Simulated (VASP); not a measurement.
# TaO3 (P4/mmm) in VASP: further runs

TaO3 is run at these levels: PBEsol; tasks: single point.

Everything below comes from runs of VASP 6.6.1. Logs are shortened: lines on timing, memory, paths and dates and some standing lists are left out, and cuts for length are marked.

### Step 1. The cell of the first run

Symmetry: P4/mmm, No. 123, tetragonal system. The conventional cell has a = 3.922 Å, b = 3.922 Å, c = 3.628 Å, α = 90.00°, β = 90.00°, γ = 90.00°. Ta (site symmetry 4/mmm) has 6 O at 1.81 to 1.96 Å within 2.4 Å. O (site symmetry mmm) has 2 Ta at 1.96 Å within 2.6 Å. Within 2.4 Å of O (site symmetry 4/mmm) lie 2 Ta at 1.81 Å.

### Step 2. Single point, PBEsol, collinear spin, ferromagnetic start (normal strain along x +0.0000, normal strain along z -0.0750)

INCAR

```
PREC     = Accurate       # precision mode
ENCUT    = 520            # plane-wave cutoff, eV
EDIFF    = 1E-7           # SCF threshold, eV
ISMEAR   = 0              # smearing method
SIGMA    = 0.15           # smearing width, eV
LREAL    = False          # projectors in reciprocal space
LASPH    = True           # aspherical terms in the spheres
NELM     = 150            # most SCF steps
ALGO     = Normal         # electronic algorithm
ISIF     = 2              # what is computed and relaxed
LWAVE    = False          # write WAVECAR
LCHARG   = False          # write CHGCAR
ISPIN    = 2              # spin polarisation
MAGMOM   = 0 0.19 0.19 0.19 # initial moments
LORBIT   = 11             # projections on sites
LMAXMIX  = 4              # l up to which the mixer works
GGA      = PS             # functional
NBANDS   = 26             # bands
```

KPOINTS

```
Automatic mesh
0
Gamma
  10 10 10
```

POSCAR

```
TaO3
1.0
    3.9220246131      0.0000000000      0.0000000000
    0.0000000000      3.9220246131      0.0000000000
    0.0000000000      0.0000000000      3.6278727671
Ta O
1 3
Direct
    0.5000000000      0.5000000000      0.5000000000
    0.0000000000      0.5000000000      0.5000000000
    0.5000000000      0.5000000000      0.0000000000
    0.5000000000      0.0000000000      0.5000000000
```

Potentials or basis: VASP PAW PBE potentials, release 64 (Ta_pv, O).

Started as:

```
$ cat potpaw_PBE.64/Ta_pv/POTCAR potpaw_PBE.64/O/POTCAR > POTCAR
$ mpirun -np 1 vasp_std > vasp.out
```

OUTCAR:

```text
PREC = Accurate
   ENCUT = 520
   EDIFF = 1E-7
   ISMEAR = 0
   LREAL = False
   LASPH = True
   NELM = 150
   ISIF = 2
   ISPIN = 2
   LORBIT = 11
   GGA = PS

 ion  position               nearest neighbor table
   1  0.500  0.500  0.500-   3 1.81   3 1.81   4 1.96   2 1.96   4 1.96   2 1.96
   2  0.000  0.500  0.500-   1 1.96   1 1.96
   3  0.500  0.500  0.000-   1 1.81   1 1.81
   4  0.500  0.000  0.500-   1 1.96   1 1.96

  LATTYP: Found a simple tetragonal cell.
 ALAT       =     3.9220246131
 C/A-ratio  =     0.9250000000

  Lattice vectors:

 A1 = (   3.9220246131,   0.0000000000,   0.0000000000)
 A2 = (   0.0000000000,   3.9220246131,   0.0000000000)
 A3 = (   0.0000000000,   0.0000000000,   3.6278727671)

Analysis of symmetry for initial positions (statically):
=====================================================================
 Subroutine PRICEL returns:
 Original cell was already a primitive cell.

 Routine SETGRP: Setting up the symmetry group for a
 simple tetragonal supercell.

 Subroutine GETGRP returns: Found 16 space group operations
 (whereof 16 operations were pure point group operations)
 out of a pool of 16 trial point group operations.

The static configuration has the point symmetry D_4h.

Analysis of symmetry for dynamics (positions and initial velocities):
=====================================================================
 Subroutine PRICEL returns:
 Original cell was already a primitive cell.

 Routine SETGRP: Setting up the symmetry group for a
 simple tetragonal supercell.

 Subroutine GETGRP returns: Found 16 space group operations
 (whereof 16 operations were pure point group operations)
 out of a pool of 16 trial point group operations.

The dynamic configuration has the point symmetry D_4h.

Analysis of structural, dynamic, and magnetic symmetry:
=====================================================================
 Subroutine PRICEL returns:
 Original cell was already a primitive cell.

 Routine SETGRP: Setting up the symmetry group for a
 simple tetragonal supercell.

 Subroutine GETGRP returns: Found 16 space group operations
 (whereof 16 operations were pure point group operations)
 out of a pool of 16 trial point group operations.

The overall configuration has the point symmetry D_4h.

 Subroutine INISYM returns: Found 16 space group operations
 (whereof 16 operations are pure point group operations),
 and found     1 'primitive' translations

----------------------------------------------------------------------------------------

                                     Primitive cell

  volume of cell :      55.8049

  direct lattice vectors                    reciprocal lattice vectors
     3.922024613  0.000000000  0.000000000     0.254970353  0.000000000  0.000000000
     0.000000000  3.922024613  0.000000000     0.000000000  0.254970353  0.000000000
     0.000000000  0.000000000  3.627872767     0.000000000  0.000000000  0.275643625

  length of vectors
     3.922024613  3.922024613  3.627872767     0.254970353  0.254970353  0.275643625

  position of ions in fractional coordinates (direct lattice)
     0.500000000  0.500000000  0.500000000
     0.000000000  0.500000000  0.500000000
     0.500000000  0.500000000  0.000000000
     0.500000000  0.000000000  0.500000000

  ion indices of the primitive-cell ions
   primitive index   ion index
                 1           1
                 2           2
                 3           3
                 4           4

----------------------------------------------------------------------------------------

 KPOINTS: Automatic mesh

Automatic generation of k-mesh.
 Grid dimensions read from file:
 generate k-points for:   10   10   10

 Generating k-lattice:

  Cartesian coordinates                     Fractional coordinates (reciprocal lattice)
     0.025497035  0.000000000  0.000000000     0.100000000  0.000000000  0.000000000
     0.000000000  0.025497035  0.000000000     0.000000000  0.100000000  0.000000000
     0.000000000  0.000000000  0.027564362     0.000000000  0.000000000  0.100000000

  Length of vectors
     0.025497035  0.025497035  0.027564362

  Shift w.r.t. Gamma in fractional coordinates (k-lattice)
     0.000000000  0.000000000  0.000000000

 Subroutine IBZKPT returns following result:
 ===========================================

 Found    126 irreducible k-points:

 Following reciprocal coordinates:
            Coordinates               Weight
  0.000000  0.000000  0.000000      1.000000
  0.100000  0.000000  0.000000      4.000000
  0.200000  0.000000  0.000000      4.000000
  0.300000  0.000000  0.000000      4.000000
  0.400000  0.000000  0.000000      4.000000
  0.500000  0.000000  0.000000      2.000000
[... 16 lines left out ...]
  0.100000  0.000000  0.100000      8.000000
  0.200000  0.000000  0.100000      8.000000
 [... further k-points ...]
   k-points           NKPTS =    126   k-points in BZ     NKDIM =    126   number of bands    NBANDS=     26
   number of dos      NEDOS =    301   number of ions     NIONS =      4
   total plane-waves  NPLWV =  25200
   dimension x,y,z NGX =    30 NGY =   30 NGZ =   28
   dimension x,y,z NGXF=    60 NGYF=   60 NGZF=   56
   ions per type =               1   3
   NGX,Y,Z   is equivalent  to a cutoff of  12.72, 12.72, 12.83 a.u.
   NGXF,Y,Z  is equivalent  to a cutoff of  25.43, 25.43, 25.66 a.u.
 SYSTEM =  unknown system
   PREC   = accura    normal or accurate (medium, high low for compatibility)
   ISTART =      0    job   : 0-new  1-cont  2-samecut
   ICHARG =      2    charge: 1-file 2-atom 10-const
   ISPIN  =      2    spin polarized calculation?
   LNONCOLLINEAR =      F non collinear calculations
   LSORBIT =      F    spin-orbit coupling
   LASPH  =      T    aspherical Exc in radial PAW
   ENCUT  =  520.0 eV  38.22 Ry    6.18 a.u.   7.29  7.29  6.75*2*pi/ulx,y,z
   NELM   =    150;   NELMIN=  2; NELMDL= -5     # of ELM steps
   EDIFF  = 0.1E-06   stopping-criterion for ELM
   LREAL  =      F    real-space projection
   EDIFFG = 0.1E-05   stopping-criterion for IOM
   NSW    =      0    number of steps for IOM
   IBRION =     -1    ionic relax: 0-MD 1-quasi-New 2-CG
   NFREE  =      0    steps in history (QN), initial steepest desc. (CG)
   ISIF   =      2    stress and relaxation
   ISYM   =      2    0-nonsym 1-usesym 2-fastsym
   POTIM  = 0.5000    time-step for ionic-motion
   TEBEG  =    0.0;   TEEND  =   0.0 temperature during run
   PSTRESS=    0.0 pullay stress
   NELECT =      29.0000    total number of electrons
   NUPDOWN=      -1.0000    fix difference up-down
   EMIN   =  10.00;   EMAX   =-10.00  energy-range for DOS
   EFERMI =   0.00;   METHOD = LEGACY
   ISMEAR =     0;   SIGMA  =   0.15  broadening in eV -4-tet -1-fermi 0-gaus
   EFERMI_NEDOS =   21; number of points for ismear=-14 and -15
   IALGO  =     38    algorithm
   IMIX   =      4    mixing-type and parameters
     AMIX     =   0.40;   BMIX     =  1.00
     AMIX_MAG =   1.60;   BMIX_MAG =  1.00
  volume/ion in A,a.u.               =      13.95        94.15
  Fermi-wavevector in a.u.,A,eV,Ry     =   1.316184  2.487227 23.569921  1.732340
  Thomas-Fermi vector in A             =   2.446314
   LORBIT       =     11    0 simple, 1 ext, 2 COOP (PROOUT), +10 PAW based schemes
   GGA     = PS    functional components
   LHFCALC =     F    Hartree Fock is set to
   AEXX    =    0.0000 exact exchange contribution
   IVDW    =     0    specifies the selected vdW correction
   LEPSILON=     F    determine dielectric tensor
   LRPA    =     F    only Hartree local field effects (RPA)
 spin polarized calculation
 Gauss-broadening in eV      SIGMA  =   0.15
  energy-cutoff  :      520.00
  volume of cell :       55.80
 maximum number of plane-waves:      1524
 NGX is ok and might be reduce to    30
   NGX = 15   NGY = 15   NGZ = 13

 number of electron      29.0000008 magnetization       0.8263974

 Free energy of the ion-electron system (eV)
  ---------------------------------------------------
  ext. energy  EPLUGINS =         0.00000000
  ---------------------------------------------------
  free energy    TOTEN  =       -36.42388175 eV

  energy without entropy =      -36.39364667  energy(sigma->0) =      -36.40876421

 E-fermi :  -0.3889     XC(G=0):  -9.7641

 val. band max:       -0.3893012120   @ k =   0.3000   0.3000   0.3000
 cond. band min:      -0.3888777885   @ k =   0.5000   0.4000   0.4000
 fundamental gap:      0.0004234235
 Fermi energy:        -0.3889143976

 spin component 1

 k-point     1 :       0.0000    0.0000    0.0000
  band No.  band energies     occupation
      1     -33.7090      1.00000
      2     -33.4205      1.00000
      3     -33.4205      1.00000
      4     -18.5455      1.00000
      5     -17.5572      1.00000
      6     -17.2143      1.00000
[... 18 lines left out ...]
     25      16.2736      0.00000
     26      16.2736      0.00000
[... 644 lines left out ...]
      4     -18.3195      1.00000
      5     -17.4230      1.00000
      6     -16.9486      1.00000
[... 18 lines left out ...]
     25      15.8773      0.00000
     26      16.1750      0.00000

 [... further k-points ...]

 spin component 2

 k-point     1 :       0.0000    0.0000    0.0000
  band No.  band energies     occupation
      1     -33.7408      1.00000
      2     -33.4625      1.00000
      3     -33.4625      1.00000
      4     -18.2395      1.00000
      5     -17.0856      1.00000
      6     -16.7066      1.00000
[... 18 lines left out ...]
     25      16.3346      0.00000
     26      16.4440      0.00000
[... 644 lines left out ...]
      4     -18.0155      1.00000
      5     -16.9430      1.00000
      6     -16.4388      1.00000
[... 18 lines left out ...]
     25      15.9672      0.00000
     26      16.3108      0.00000

 [... further k-points ...]
[... 5 lines left out ...]
  --------------------------------------------------------------------------------------
  -------------------------------------------------------------------------------------
  Total        1.9422105      1.9422105     20.4229574      0.0000000     -0.0000000      0.0000000
  in kB       55.7614693     55.7614693    586.3494699      0.0000000     -0.0000000      0.0000000
  external PRESSURE =     232.6241362 kB  Pullay stress =       0.0000000 kB

 VOLUME and BASIS-vectors are now :
 -----------------------------------------------------------------------------
  energy-cutoff  :      520.00
  volume of cell :       55.80
      direct lattice vectors                 reciprocal lattice vectors
     3.922024613  0.000000000  0.000000000     0.254970353  0.000000000  0.000000000
     0.000000000  3.922024613  0.000000000     0.000000000  0.254970353  0.000000000
     0.000000000  0.000000000  3.627872767     0.000000000  0.000000000  0.275643625

 POSITION                                       TOTAL-FORCE (eV/Angst)
 -----------------------------------------------------------------------------------
      1.96101      1.96101      1.81394         0.000000      0.000000      0.000000
      0.00000      1.96101      1.81394         0.000000      0.000000      0.000000
      1.96101      1.96101      0.00000         0.000000      0.000000      0.000000
      1.96101      0.00000      1.81394         0.000000      0.000000      0.000000
 -----------------------------------------------------------------------------------
    total drift:                                0.000000      0.000000     -0.000000

  FREE ENERGIE OF THE ION-ELECTRON SYSTEM (eV)
  ---------------------------------------------------
  free  energy   TOTEN  =       -36.4238817532 eV

  energy  without entropy=      -36.3936466665  energy(sigma->0) =      -36.40876421

 total charge

# of ion       s       p       d       tot
------------------------------------------
    1        0.398   6.483   2.280   9.162
    2        1.576   3.427   0.000   5.003
    3        1.597   3.563   0.000   5.160
    4        1.576   3.427   0.000   5.003
--------------------------------------------------
tot          5.148  16.899   2.280  24.327

 magnetization (x)

# of ion       s       p       d       tot
------------------------------------------
    1       -0.004  -0.003  -0.065  -0.073
    2        0.004   0.287   0.000   0.291
    3        0.002   0.173   0.000   0.175
    4        0.004   0.287   0.000   0.291
--------------------------------------------------
tot          0.006   0.744  -0.065   0.685
```

It took 10 min on 1 thread of Intel Xeon Platinum 8488C (Sapphire Rapids), shared host; peak memory 0.37 GiB.

Results:

| Item | Value |
| --- | --- |
| Free energy | -36.4239 eV |
| Pressure | 23.3 GPa |
| Net moment | 0.83 μB per cell |
| Site moments | Ta -0.07; O +0.29, +0.17 μB |
| Valence electrons inside the program's atomic spheres | Ta 9.16; O 5.00, 5.16 |

Stress tensor (GPa, compression positive):
```
 5.58  0.00  0.00
 0.00  5.58  0.00
 0.00  0.00 58.63
```

Levels at points of the mesh, in eV from the Fermi level:
Spin up:
| k point | band 13 | band 14 | band 15 | band 16 | band 17 | band 18 |
| --- | --- | --- | --- | --- | --- | --- |
| (0.00, 0.00, 0.00) | -0.58 | -0.58 | -0.24 | 3.23 | 3.26 | 3.26 |
| (0.50, 0.00, 0.00) | -1.33 | -0.74 | -0.34 | 3.33 | 5.85 | 5.86 |
| (0.50, 0.50, 0.00) | -1.99 | -0.70 | 0.02 | 5.89 | 5.89 | 7.43 |
| (0.00, 0.00, 0.50) | -1.26 | -0.65 | -0.65 | 3.37 | 7.19 | 7.19 |
| (0.50, 0.00, 0.50) | -1.54 | -1.28 | 0.04 | 5.96 | 7.24 | 8.46 |
| (0.50, 0.50, 0.50) | 0.04 | 0.05 | 0.05 | 7.51 | 8.50 | 8.50 |
Spin down:
| k point | band 11 | band 12 | band 13 | band 14 | band 15 | band 16 | band 17 | band 18 |
| --- | --- | --- | --- | --- | --- | --- | --- | --- |
| (0.00, 0.00, 0.00) | -0.62 | -0.18 | -0.14 | -0.14 | 0.11 | 3.16 | 3.21 | 3.21 |
| (0.50, 0.00, 0.00) | -1.91 | -1.04 | -0.76 | -0.42 | 0.05 | 3.27 | 6.03 | 6.05 |
| (0.50, 0.50, 0.00) | -1.86 | -1.66 | -1.66 | -0.52 | 0.75 | 6.06 | 6.06 | 7.61 |
| (0.00, 0.00, 0.50) | -1.46 | -1.46 | -0.65 | -0.13 | -0.13 | 3.30 | 7.30 | 7.30 |
| (0.50, 0.00, 0.50) | -1.95 | -1.06 | -1.02 | -0.92 | 0.62 | 6.13 | 7.34 | 8.58 |
| (0.50, 0.50, 0.50) | -4.71 | -3.76 | 0.64 | 0.64 | 0.78 | 7.67 | 8.61 | 8.61 |

Caveat: the cell differs from its parent crystal (normal strain along x +0.0000, normal strain along z -0.0750); the PAW data sets were made with another functional, which shifts forces and pressure a little; spin-orbit coupling is left out, which moves the levels of the heavy elements.

### Step 3. Single point, PBEsol, collinear spin, ferromagnetic start (normal strain along x +0.0000, normal strain along z +0.1500)

INCAR

```
PREC = Accurate ; ENCUT = 520
EDIFF = 1E-6 ; ISMEAR = 0
SIGMA = 0.15 ; LREAL = False
LASPH = True ; NELM = 150
ALGO = Normal ; ISIF = 2
LWAVE = False ; LCHARG = False
ISPIN = 2 ; MAGMOM = 0 0.19 0.19 0.19
LORBIT = 11 ; LMAXMIX = 4
GGA = PS ; NBANDS = 26
```

KPOINTS is that of step 2.

Edit POSCAR of step 2 so:

```diff
@@ -4,3 +4,3 @@
     0.0000000000      3.9220246131      0.0000000000
-    0.0000000000      0.0000000000      3.6278727671
+    0.0000000000      0.0000000000      4.5103283051
 Ta O
```

Potentials or basis: VASP PAW PBE potentials, release 64 (Ta_pv, O).

Started as:

```
$ cat potpaw_PBE.64/Ta_pv/POTCAR potpaw_PBE.64/O/POTCAR > POTCAR
$ mpirun -np 1 vasp_std > vasp.out
```

Wall time 11 min (1 thread of AMD EPYC 7R43 (Zen 3), shared host); peak memory 0.39 GiB.

Results (log left out):

```yaml
Free_energy: -36.0515 eV
Pressure: -13.6 GPa
Band_gap_on_the_k_mesh: zero (filled and empty bands overlap)
Net_moment: 0.97 μB per cell
Site_moments: Ta -0.10; O +0.16, +0.57 μB
Valence_electrons_inside_the_program's_atomic_spheres: Ta 8.60; O 5.01, 4.80
```

Stress tensor (GPa, compression positive):
```
 -5.56   0.00   0.00
  0.00  -5.56   0.00
  0.00   0.00 -29.75
```

Levels at points of the mesh, in eV from the Fermi level:
Spin up:
| k point | band 11 | band 12 | band 13 | band 14 | band 15 | band 16 | band 17 | band 18 | band 19 | band 20 |
| --- | --- | --- | --- | --- | --- | --- | --- | --- | --- | --- |
| (0.00, 0.00, 0.00) | -1.14 | -1.14 | -1.04 | -0.84 | -0.84 | 2.35 | 2.35 | 2.46 | 4.14 | 6.86 |
| (0.50, 0.00, 0.00) | -1.98 | -1.94 | -1.36 | -1.07 | -1.04 | 2.43 | 4.50 | 5.16 | 5.22 | 8.25 |
| (0.50, 0.50, 0.00) | -2.86 | -2.07 | -1.62 | -1.62 | -0.01 | 4.85 | 5.21 | 5.21 | 6.72 | 10.45 |
| (0.00, 0.00, 0.50) | -1.87 | -1.87 | -1.26 | -0.85 | -0.85 | 2.47 | 3.45 | 3.45 | 7.09 | 7.61 |
| (0.50, 0.00, 0.50) | -1.82 | -1.69 | -1.67 | -1.66 | -0.67 | 3.50 | 5.23 | 5.64 | 7.49 | 9.46 |
| (0.50, 0.50, 0.50) | -3.70 | -3.70 | -0.65 | -0.65 | -0.01 | 5.68 | 5.68 | 6.73 | 8.69 | 9.38 |
Spin down:
```csv
k point,band 10,band 11,band 12,band 13,band 14,band 15,band 16,band 17,band 18,band 19
"(0.00, 0.00, 0.00)",-0.82,-0.57,-0.57,-0.57,0.07,0.07,2.25,2.25,2.38,4.19
"(0.50, 0.00, 0.00)",-2.11,-1.65,-1.50,-0.63,-0.37,0.09,2.32,4.53,5.22,5.29
"(0.50, 0.50, 0.00)",-2.64,-2.64,-1.57,-0.42,-0.42,0.36,4.88,5.26,5.26,6.78
"(0.00, 0.00, 0.50)",-1.84,-0.91,-0.89,-0.89,-0.57,-0.57,2.40,3.70,3.70,7.10
"(0.50, 0.00, 0.50)",-2.48,-1.55,-1.36,-1.34,-0.83,0.40,3.74,5.30,5.76,7.57
"(0.50, 0.50, 0.50)",-3.80,-3.32,-3.32,0.36,0.42,0.42,5.79,5.79,6.78,8.89
```

Caveat: the cell differs from its parent crystal (normal strain along x +0.0000, normal strain along z +0.1500); the PAW data sets were made with another functional, which shifts forces and pressure a little; spin-orbit coupling is left out, which moves the levels of the heavy elements.
